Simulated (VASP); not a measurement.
# Si (P6_3/mmc) in VASP: further runs

The runs below take Si through single point, with LDA.

Everything below comes from runs of VASP 6.6.1. Logs are shortened: lines on timing, memory, paths and dates and some standing lists are left out, and cuts for length are marked.

## 1. The cell of the first run

The structure is hexagonal, space group P6_3/mmc (No. 194). Conventional cell: a = 3.673 Å, b = 3.673 Å, c = 6.094 Å, α = 90.00°, β = 90.00°, γ = 120.00°. Within 3.0 Å of Si (site symmetry 3m) lie 4 Si at 2.26 to 2.27 Å.

## 2. Single point, LDA

INCAR reads:

```
PREC = Accurate
ENCUT = 520
EDIFF = 1E-6
ISMEAR = 0
SIGMA = 0.01
LREAL = F
LASPH = T
NELM = 100
ALGO = Normal
ISIF = 2
LWAVE = F
LCHARG = F
GGA = CA
NBANDS = 16
```

KPOINTS reads:

```
regular mesh
0
Gamma
  12 12 6
```

POSCAR reads:

```
Si
1.0
    3.6728191002      0.0000000000      0.0000000000
   -1.8364095501      3.1807546442      0.0000000000
    0.0000000000      0.0000000000      6.0937354782
Si
4
Direct
    0.3333333333      0.6666666667      0.0635404270
    0.6666666667      0.3333333333      0.5635404270
    0.3333333333      0.6666666667      0.4364595730
    0.6666666667      0.3333333333      0.9364595730
```

Potentials or basis: VASP PAW LDA potentials, release 64 (Si).

Started as:

```
> cat potpaw_LDA.64/Si/POTCAR > POTCAR
> mpirun -np 1 vasp_std > vasp.out
```

OUTCAR:

```text
PREC = Accurate
   ENCUT = 520
   EDIFF = 1E-6
   ISMEAR = 0
   LREAL = F
   LASPH = T
   NELM = 100
   ISIF = 2
   GGA = CA

 ion  position               nearest neighbor table
   1  0.333  0.667  0.064-   4 2.26   4 2.26   4 2.26   3 2.27
   2  0.667  0.333  0.564-   3 2.26   3 2.26   3 2.26   4 2.27
   3  0.333  0.667  0.436-   2 2.26   2 2.26   2 2.26   1 2.27
   4  0.667  0.333  0.936-   1 2.26   1 2.26   1 2.26   2 2.27

  LATTYP: Found a hexagonal cell.
 ALAT       =     3.6728191002
 C/A-ratio  =     1.6591439197

  Lattice vectors:

 A1 = (   3.6728191002,   0.0000000000,   0.0000000000)
 A2 = (  -1.8364095501,   3.1807546442,   0.0000000000)
 A3 = (   0.0000000000,   0.0000000000,   6.0937354782)

Analysis of symmetry for initial positions (statically):
=====================================================================
 Subroutine PRICEL returns:
 Original cell was already a primitive cell.

 Routine SETGRP: Setting up the symmetry group for a
 hexagonal supercell.

 Subroutine GETGRP returns: Found 24 space group operations
 (whereof 12 operations were pure point group operations)
 out of a pool of 24 trial point group operations.

The static configuration has the point symmetry D_3d.
 The point group associated with its full space group is D_6h.

Analysis of symmetry for dynamics (positions and initial velocities):
=====================================================================
 Subroutine PRICEL returns:
 Original cell was already a primitive cell.

 Routine SETGRP: Setting up the symmetry group for a
 hexagonal supercell.

 Subroutine GETGRP returns: Found 24 space group operations
 (whereof 12 operations were pure point group operations)
 out of a pool of 24 trial point group operations.

The dynamic configuration has the point symmetry D_3d.
 The point group associated with its full space group is D_6h.

 Subroutine INISYM returns: Found 24 space group operations
 (whereof 12 operations are pure point group operations),
 and found     1 'primitive' translations

----------------------------------------------------------------------------------------

                                     Primitive cell

  volume of cell :      71.1891

  direct lattice vectors                    reciprocal lattice vectors
     3.672819100  0.000000000  0.000000000     0.272270420  0.157195400  0.000000000
    -1.836409550  3.180754644  0.000000000     0.000000000  0.314390801  0.000000000
     0.000000000  0.000000000  6.093735478     0.000000000  0.000000000  0.164102955

  length of vectors
     3.672819100  3.672819100  6.093735478     0.314390801  0.314390801  0.164102955

  position of ions in fractional coordinates (direct lattice)
     0.333333333  0.666666667  0.063540427
     0.666666667  0.333333333  0.563540427
     0.333333333  0.666666667  0.436459573
     0.666666667  0.333333333  0.936459573

  ion indices of the primitive-cell ions
   primitive index   ion index
                 1           1
                 2           2
                 3           3
                 4           4

----------------------------------------------------------------------------------------

 KPOINTS: regular mesh

Automatic generation of k-mesh.
 Grid dimensions read from file:
 generate k-points for:   12   12    6

 Generating k-lattice:

  Cartesian coordinates                     Fractional coordinates (reciprocal lattice)
     0.022689202  0.013099617  0.000000000     0.083333333  0.000000000  0.000000000
     0.000000000  0.026199233  0.000000000     0.000000000  0.083333333  0.000000000
     0.000000000  0.000000000  0.027350493     0.000000000  0.000000000  0.166666667

  Length of vectors
     0.026199233  0.026199233  0.027350493

  Shift w.r.t. Gamma in fractional coordinates (k-lattice)
     0.000000000  0.000000000  0.000000000

 Subroutine IBZKPT returns following result:
 ===========================================

 Found     76 irreducible k-points:

 Following reciprocal coordinates:
            Coordinates               Weight
  0.000000  0.000000  0.000000      1.000000
  0.083333  0.000000  0.000000      6.000000
  0.166667  0.000000  0.000000      6.000000
  0.250000  0.000000  0.000000      6.000000
  0.333333  0.000000  0.000000      6.000000
  0.416667  0.000000  0.000000      6.000000
[... 16 lines left out ...]
  0.250000  0.000000  0.166667     12.000000
  0.333333  0.000000  0.166667     12.000000
 [... further k-points ...]
   k-points           NKPTS =     76   k-points in BZ     NKDIM =     76   number of bands    NBANDS=     16
   number of dos      NEDOS =    301   number of ions     NIONS =      4
   total plane-waves  NPLWV =  37632
   dimension x,y,z NGX =    28 NGY =   28 NGZ =   48
   dimension x,y,z NGXF=    56 NGYF=   56 NGZF=   96
   ions per type =               4
   NGX,Y,Z   is equivalent  to a cutoff of  12.67, 12.67, 13.10 a.u.
   NGXF,Y,Z  is equivalent  to a cutoff of  25.35, 25.35, 26.19 a.u.
[... 120 lines left out ...]
      5       2.7644      2.00000
      6       4.2343      2.00000
[... 8 lines left out ...]
     15      14.5233      0.00000
     16      14.5937      0.00000

 k-point     6 :       0.4167    0.0000    0.0000
  band No.  band energies     occupation
      1      -3.7204      2.00000
      2      -1.1916      2.00000
      3      -1.0732      2.00000
      4       1.6040      2.00000
      5       1.8526      2.00000
      6       4.0092      2.00000
[... 8 lines left out ...]
     15      14.3184      0.00000
     16      15.4058      0.00000

 k-point     7 :       0.5000    0.0000    0.0000
  band No.  band energies     occupation
      1      -3.2974      2.00000
      2      -1.6920      2.00000
      3      -0.6184      2.00000
      4       0.9940      2.00000
      5       2.0588      2.00000
      6       3.8292      2.00000
[... 8 lines left out ...]
     15      13.7897      0.00000
     16      15.5002      0.00000

 k-point     8 :       0.0833    0.0833    0.0000
  band No.  band energies     occupation
      1      -5.5132      2.00000
      2      -2.9128      2.00000
      3      -0.4219      2.00000
      4       4.0287      2.00000
      5       5.0182      2.00000
      6       5.9218      2.00000
[... 8 lines left out ...]
     15      12.0399      0.00000
     16      12.6171      0.00000

 k-point     9 :       0.1667    0.0833    0.0000
  band No.  band energies     occupation
      1      -5.1597      2.00000
      2      -2.5544      2.00000
      3      -0.2531      2.00000
      4       2.8808      2.00000
      5       4.3964      2.00000
      6       4.7047      2.00000
[... 8 lines left out ...]
     15      12.8883      0.00000
     16      13.0622      0.00000
[... 172 lines left out ...]
 k-point    19 :       0.3333    0.3333    0.0000
  band No.  band energies     occupation
      1      -2.2313      2.00000
      2      -2.2313      2.00000
      3       0.5057      2.00000
      4       0.5057      2.00000
      5       1.3968      2.00000
      6       3.2421      2.00000
[... 8 lines left out ...]
     15      13.5428      0.00000
     16      13.5428      0.00000

 k-point    20 :       0.0000    0.0000    0.1667
  band No.  band energies     occupation
      1      -5.6831      2.00000
      2      -3.5759      2.00000
      3      -0.0214      2.00000
      4       5.7514      2.00000
      5       5.7514      2.00000
      6       5.9961      2.00000
[... 8 lines left out ...]
     15      12.5111      0.00000
     16      13.4469      0.00000

 k-point    21 :       0.0833    0.0000    0.1667
  band No.  band energies     occupation
      1      -5.5932      2.00000
      2      -3.4864      2.00000
      3       0.0385      2.00000
      4       5.0144      2.00000
      5       5.5519      2.00000
      6       5.8752      2.00000
[... 8 lines left out ...]
     15      12.6635      0.00000
     16      13.2038      0.00000

 k-point    22 :       0.1667    0.0000    0.1667
  band No.  band energies     occupation
      1      -5.3257      2.00000
      2      -3.2202      2.00000
      3       0.1930      2.00000
      4       3.6984      2.00000
      5       5.0404      2.00000
      6       5.1194      2.00000
[... 8 lines left out ...]
     15      12.5934      0.00000
     16      13.0965      0.00000

 k-point    23 :       0.2500    0.0000    0.1667
  band No.  band energies     occupation
      1      -4.8880      2.00000
      2      -2.7863      2.00000
      3       0.3023      2.00000
      4       2.5181      2.00000
      5       3.7200      2.00000
      6       4.6726      2.00000
[... 8 lines left out ...]
     15      13.4194      0.00000
     16      13.9043      0.00000

 k-point    24 :       0.3333    0.0000    0.1667
  band No.  band energies     occupation
      1      -4.2996      2.00000
      2      -2.2136      2.00000
      3      -0.0703      2.00000
      4       2.0429      2.00000
      5       2.4168      2.00000
      6       4.3159      2.00000
[... 8 lines left out ...]
     15      14.5907      0.00000
     16      14.9366      0.00000

 [... further k-points ...]
[... 5 lines left out ...]
  --------------------------------------------------------------------------------------
  -------------------------------------------------------------------------------------
  Total        5.3769155      5.3769155      5.3692457      0.0000000     -0.0000000      0.0000000
  in kB      121.0125699    121.0125699    120.8399547      0.0000000     -0.0000000      0.0000000
  external PRESSURE =     120.9550315 kB  Pullay stress =       0.0000000 kB

 VOLUME and BASIS-vectors are now :
 -----------------------------------------------------------------------------
  energy-cutoff  :      520.00
  volume of cell :       71.19
      direct lattice vectors                 reciprocal lattice vectors
     3.672819100  0.000000000  0.000000000     0.272270420  0.157195400  0.000000000
    -1.836409550  3.180754644  0.000000000     0.000000000  0.314390801  0.000000000
     0.000000000  0.000000000  6.093735478     0.000000000  0.000000000  0.164102955

 POSITION                                       TOTAL-FORCE (eV/Angst)
 -----------------------------------------------------------------------------------
     -0.00000      2.12050      0.38720         0.000000      0.000000      0.001441
      1.83641      1.06025      3.43407        -0.000000     -0.000000      0.001441
     -0.00000      2.12050      2.65967         0.000000      0.000000     -0.001441
      1.83641      1.06025      5.70654        -0.000000      0.000000     -0.001441
 -----------------------------------------------------------------------------------
    total drift:                               -0.000000      0.000000     -0.000000

  FREE ENERGIE OF THE ION-ELECTRON SYSTEM (eV)
  ---------------------------------------------------
  free  energy   TOTEN  =       -23.5371954259 eV

  energy  without entropy=      -23.5371918280  energy(sigma->0) =      -23.53719363
```

It took 1.7 min on 1 thread of AMD EPYC 7R13 (Zen 3), shared host; peak memory 0.16 GiB.

Results:

```yaml
Free_energy: -23.5372 eV
Pressure: 12.1 GPa
Band_gap_on_the_k_mesh: 0.03 eV, indirect (least direct gap 1.28 eV)
```

A k mesh can miss the band edges.

## 3. Single point, LDA

This run uses another cell than the first one, of 14.70 Å³/atom, 0.826 times its volume.

INCAR reads:

```
PREC     = Accurate       # precision mode
ENCUT    = 520            # plane-wave cutoff, eV
EDIFF    = 1E-6           # SCF threshold, eV
ISMEAR   = 0              # smearing method
SIGMA    = 0.1            # smearing width, eV
LREAL    = F              # projectors in reciprocal space
LASPH    = T              # aspherical terms in the spheres
NELM     = 80             # most SCF steps
ALGO     = Normal         # electronic algorithm
ISIF     = 2              # what is computed and relaxed
LWAVE    = F              # write WAVECAR
LCHARG   = F              # write CHGCAR
GGA      = CA             # functional
NBANDS   = 16             # bands
```

KPOINTS reads:

```
regular mesh
0
Gamma
  12 12 8
```

POSCAR reads:

```
Si
1.0
    3.4200809320      0.0000000000      0.0000000000
   -1.7100404660      2.9618769701      0.0000000000
    0.0000000000      0.0000000000      5.8064906961
Si
4
Direct
    0.3333333333      0.6666666667      0.0669760894
    0.6666666667      0.3333333333      0.5669760894
    0.3333333333      0.6666666667      0.4330239106
    0.6666666667      0.3333333333      0.9330239106
```

Potentials or basis: VASP PAW LDA potentials, release 64 (Si).

Started as:

```
> cat potpaw_LDA.64/Si/POTCAR > POTCAR
> mpirun -np 1 vasp_std > vasp.out
```

Wall time 84 s (1 thread of AMD EPYC 7R13 (Zen 3), shared host); peak memory 0.16 GiB.

The run converged. Its results:

```
Free energy            : -21.3219 eV
Pressure               : 50.2 GPa
Largest force          : 0.004 eV/Å
Band gap on the k mesh : zero (band 8 reaches 10.01 eV, above the bottom of band 9 at 8.99 eV)
```

Forces in eV/Å, atoms in the order of the input:
```
Si   0.000  0.000  0.004
Si   0.000  0.000  0.004
Si   0.000  0.000 -0.004
Si   0.000  0.000 -0.004
```

Levels at points of the mesh, in eV from the Fermi level:
| k point | band 6 | band 7 | band 8 | band 9 | band 10 | band 11 |
| --- | --- | --- | --- | --- | --- | --- |
| (0.00, 0.00, 0.00) | -0.65 | 0.50 | 0.50 | 2.11 | 2.11 | 2.31 |
| (0.50, 0.00, 0.00) | -4.20 | -3.61 | -1.48 | -0.06 | 2.48 | 2.72 |
| (0.00, 0.00, 0.50) | -0.73 | -0.73 | -0.73 | 2.97 | 2.97 | 3.20 |
| (0.50, 0.00, 0.50) | -3.08 | -2.82 | -2.82 | 0.90 | 0.90 | 1.05 |

## 4. Single point, LDA

This run uses another cell than the first one, of 18.94 Å³/atom, 1.064 times its volume.

INCAR reads:

```
SYSTEM = Si
ALGO = Normal ; EDIFF = 1E-7
ENCUT = 520 ; ISIF = 2
ISMEAR = 0 ; LASPH = .True.
LCHARG = .True. ; LELF = .True.
LREAL = .False. ; LVHAR = .True.
LWAVE = .False. ; NBANDS = 16
NELM = 80 ; PREC = Accurate
SIGMA = 0.01
```

KPOINTS reads:

```
k-points
0
Gamma
  12 12 6
  0 0 0
```

POSCAR reads:

```
Si
1.0
    3.7516865055      0.0000000000      0.0000000000
   -1.8758432528      3.2490558207      0.0000000000
    0.0000000000      0.0000000000      6.2164063470
Si
4
Direct
    0.3333333333      0.6666666667      0.0632655849
    0.6666666667      0.3333333333      0.5632655849
    0.3333333333      0.6666666667      0.4367344151
    0.6666666667      0.3333333333      0.9367344151
```

Started as:

```
> cat potpaw_LDA.64/Si/POTCAR > POTCAR
> mpirun -np 1 vasp_std > vasp.out
```

It took 1.9 min on 1 thread of AMD EPYC 7R13 (Zen 3), shared host; peak memory 0.16 GiB.

Results (log left out):

```yaml
Free_energy: -23.7632 eV
Pressure: 4.1 GPa
Band_gap_on_the_k_mesh: 0.19 eV, indirect (least direct gap 1.11 eV)
```

Stress tensor (GPa, compression positive):
```
4.12 0.00 0.00
0.00 4.12 0.00
0.00 0.00 3.99
```

Levels at points of the mesh, in eV from the valence-band top:
```tsv
k point	band 5	band 6	band 7	band 8	band 9	band 10	band 11	band 12
(0.00, 0.00, 0.00)	-1.60	-0.42	0.00	0.00	1.11	1.92	1.92	2.31
(0.50, 0.00, 0.00)	-4.98	-3.27	-3.24	-1.52	0.19	2.33	2.80	3.00
(0.00, 0.00, 0.50)	-0.98	-0.98	-0.98	-0.98	1.89	1.89	2.92	2.92
(0.50, 0.00, 0.50)	-2.61	-2.61	-2.57	-2.57	0.79	0.79	1.46	1.46
```

A k mesh can miss the band edges.

## 5. Single point, LDA

This run uses another cell than the first one, of 18.94 Å³/atom, 1.064 times its volume.

INCAR reads:

```
SYSTEM = Si
ALGO     = Normal         ! electronic algorithm
EDIFF    = 1E-6           ! SCF threshold, eV
ENCUT    = 520            ! plane-wave cutoff, eV
GGA      = CA             ! functional
ISIF     = 2              ! what is computed and relaxed
ISMEAR   = 0              ! smearing method
LASPH    = .TRUE.         ! aspherical terms in the spheres
LCHARG   = .TRUE.         ! write CHGCAR
LELF     = .TRUE.         ! ELF
LREAL    = .FALSE.        ! projectors in reciprocal space
LVHAR    = .TRUE.       
LWAVE    = .FALSE.        ! write WAVECAR
NBANDS   = 16             ! bands
NELM     = 60             ! most SCF steps
PREC     = Accurate       ! precision mode
SIGMA    = 0.01           ! smearing width, eV
```

KPOINTS reads:

```
k-points
0
G
  12 12 6
  0 0 0
```

POSCAR is that of step 4.

Started as:

```
> cat potpaw_LDA.64/Si/POTCAR > POTCAR
> mpirun -np 1 vasp_std > vasp.out
```

It took 2 min on 1 thread of AMD EPYC 7R13 (Zen 3), shared host; peak memory 0.16 GiB.

It converged, with:

```
Free energy            : -23.7632 eV
Pressure               : 4.1 GPa
Band gap on the k mesh : 0.19 eV, indirect (least direct gap 1.11 eV)
```

Stress tensor (GPa, compression positive):
```
4.12 0.00 0.00
0.00 4.12 0.00
0.00 0.00 3.99
```

Levels at points of the mesh, in eV from the valence-band top:
```csv
k point,band 4,band 5,band 6,band 7,band 8,band 9,band 10,band 11,band 12,band 13
"(0.00, 0.00, 0.00)",-1.60,-1.60,-0.42,0.00,0.00,1.11,1.92,1.92,2.31,4.05
"(0.50, 0.00, 0.00)",-6.17,-4.98,-3.27,-3.24,-1.52,0.19,2.33,2.80,3.00,4.53
"(0.00, 0.00, 0.50)",-4.43,-0.98,-0.98,-0.98,-0.98,1.89,1.89,2.92,2.92,2.92
"(0.50, 0.00, 0.50)",-7.55,-2.61,-2.61,-2.57,-2.57,0.79,0.79,1.46,1.46,5.64
```

## 6. Overview

| cell | k mesh | smearing | gap on the mesh (eV) | pressure (GPa) |
| --- | --- | --- | --- | --- |
| a = 3.673, b = 3.673, c = 6.094 Å, angles 90.0, 90.0, 120.0°, 4 atoms | 12 × 12 × 6 | gaussian 0.01 eV | 0.03 | 12.1 |
| a = 3.420, b = 3.420, c = 5.806 Å, angles 90.0, 90.0, 120.0°, 4 atoms | 12 × 12 × 8 | gaussian 0.1 eV | none | 50.2 |
| a = 3.752, b = 3.752, c = 6.216 Å, angles 90.0, 90.0, 120.0°, 4 atoms | 12 × 12 × 6 | gaussian 0.01 eV | 0.19 | 4.1 |

Alike in all rows: task single point; level LDA; potentials or basis VASP PAW LDA potentials, release 64 (Si); no spin polarisation; cutoff (eV) 520.

Absolute energies hang on the potentials; compare differences alone.
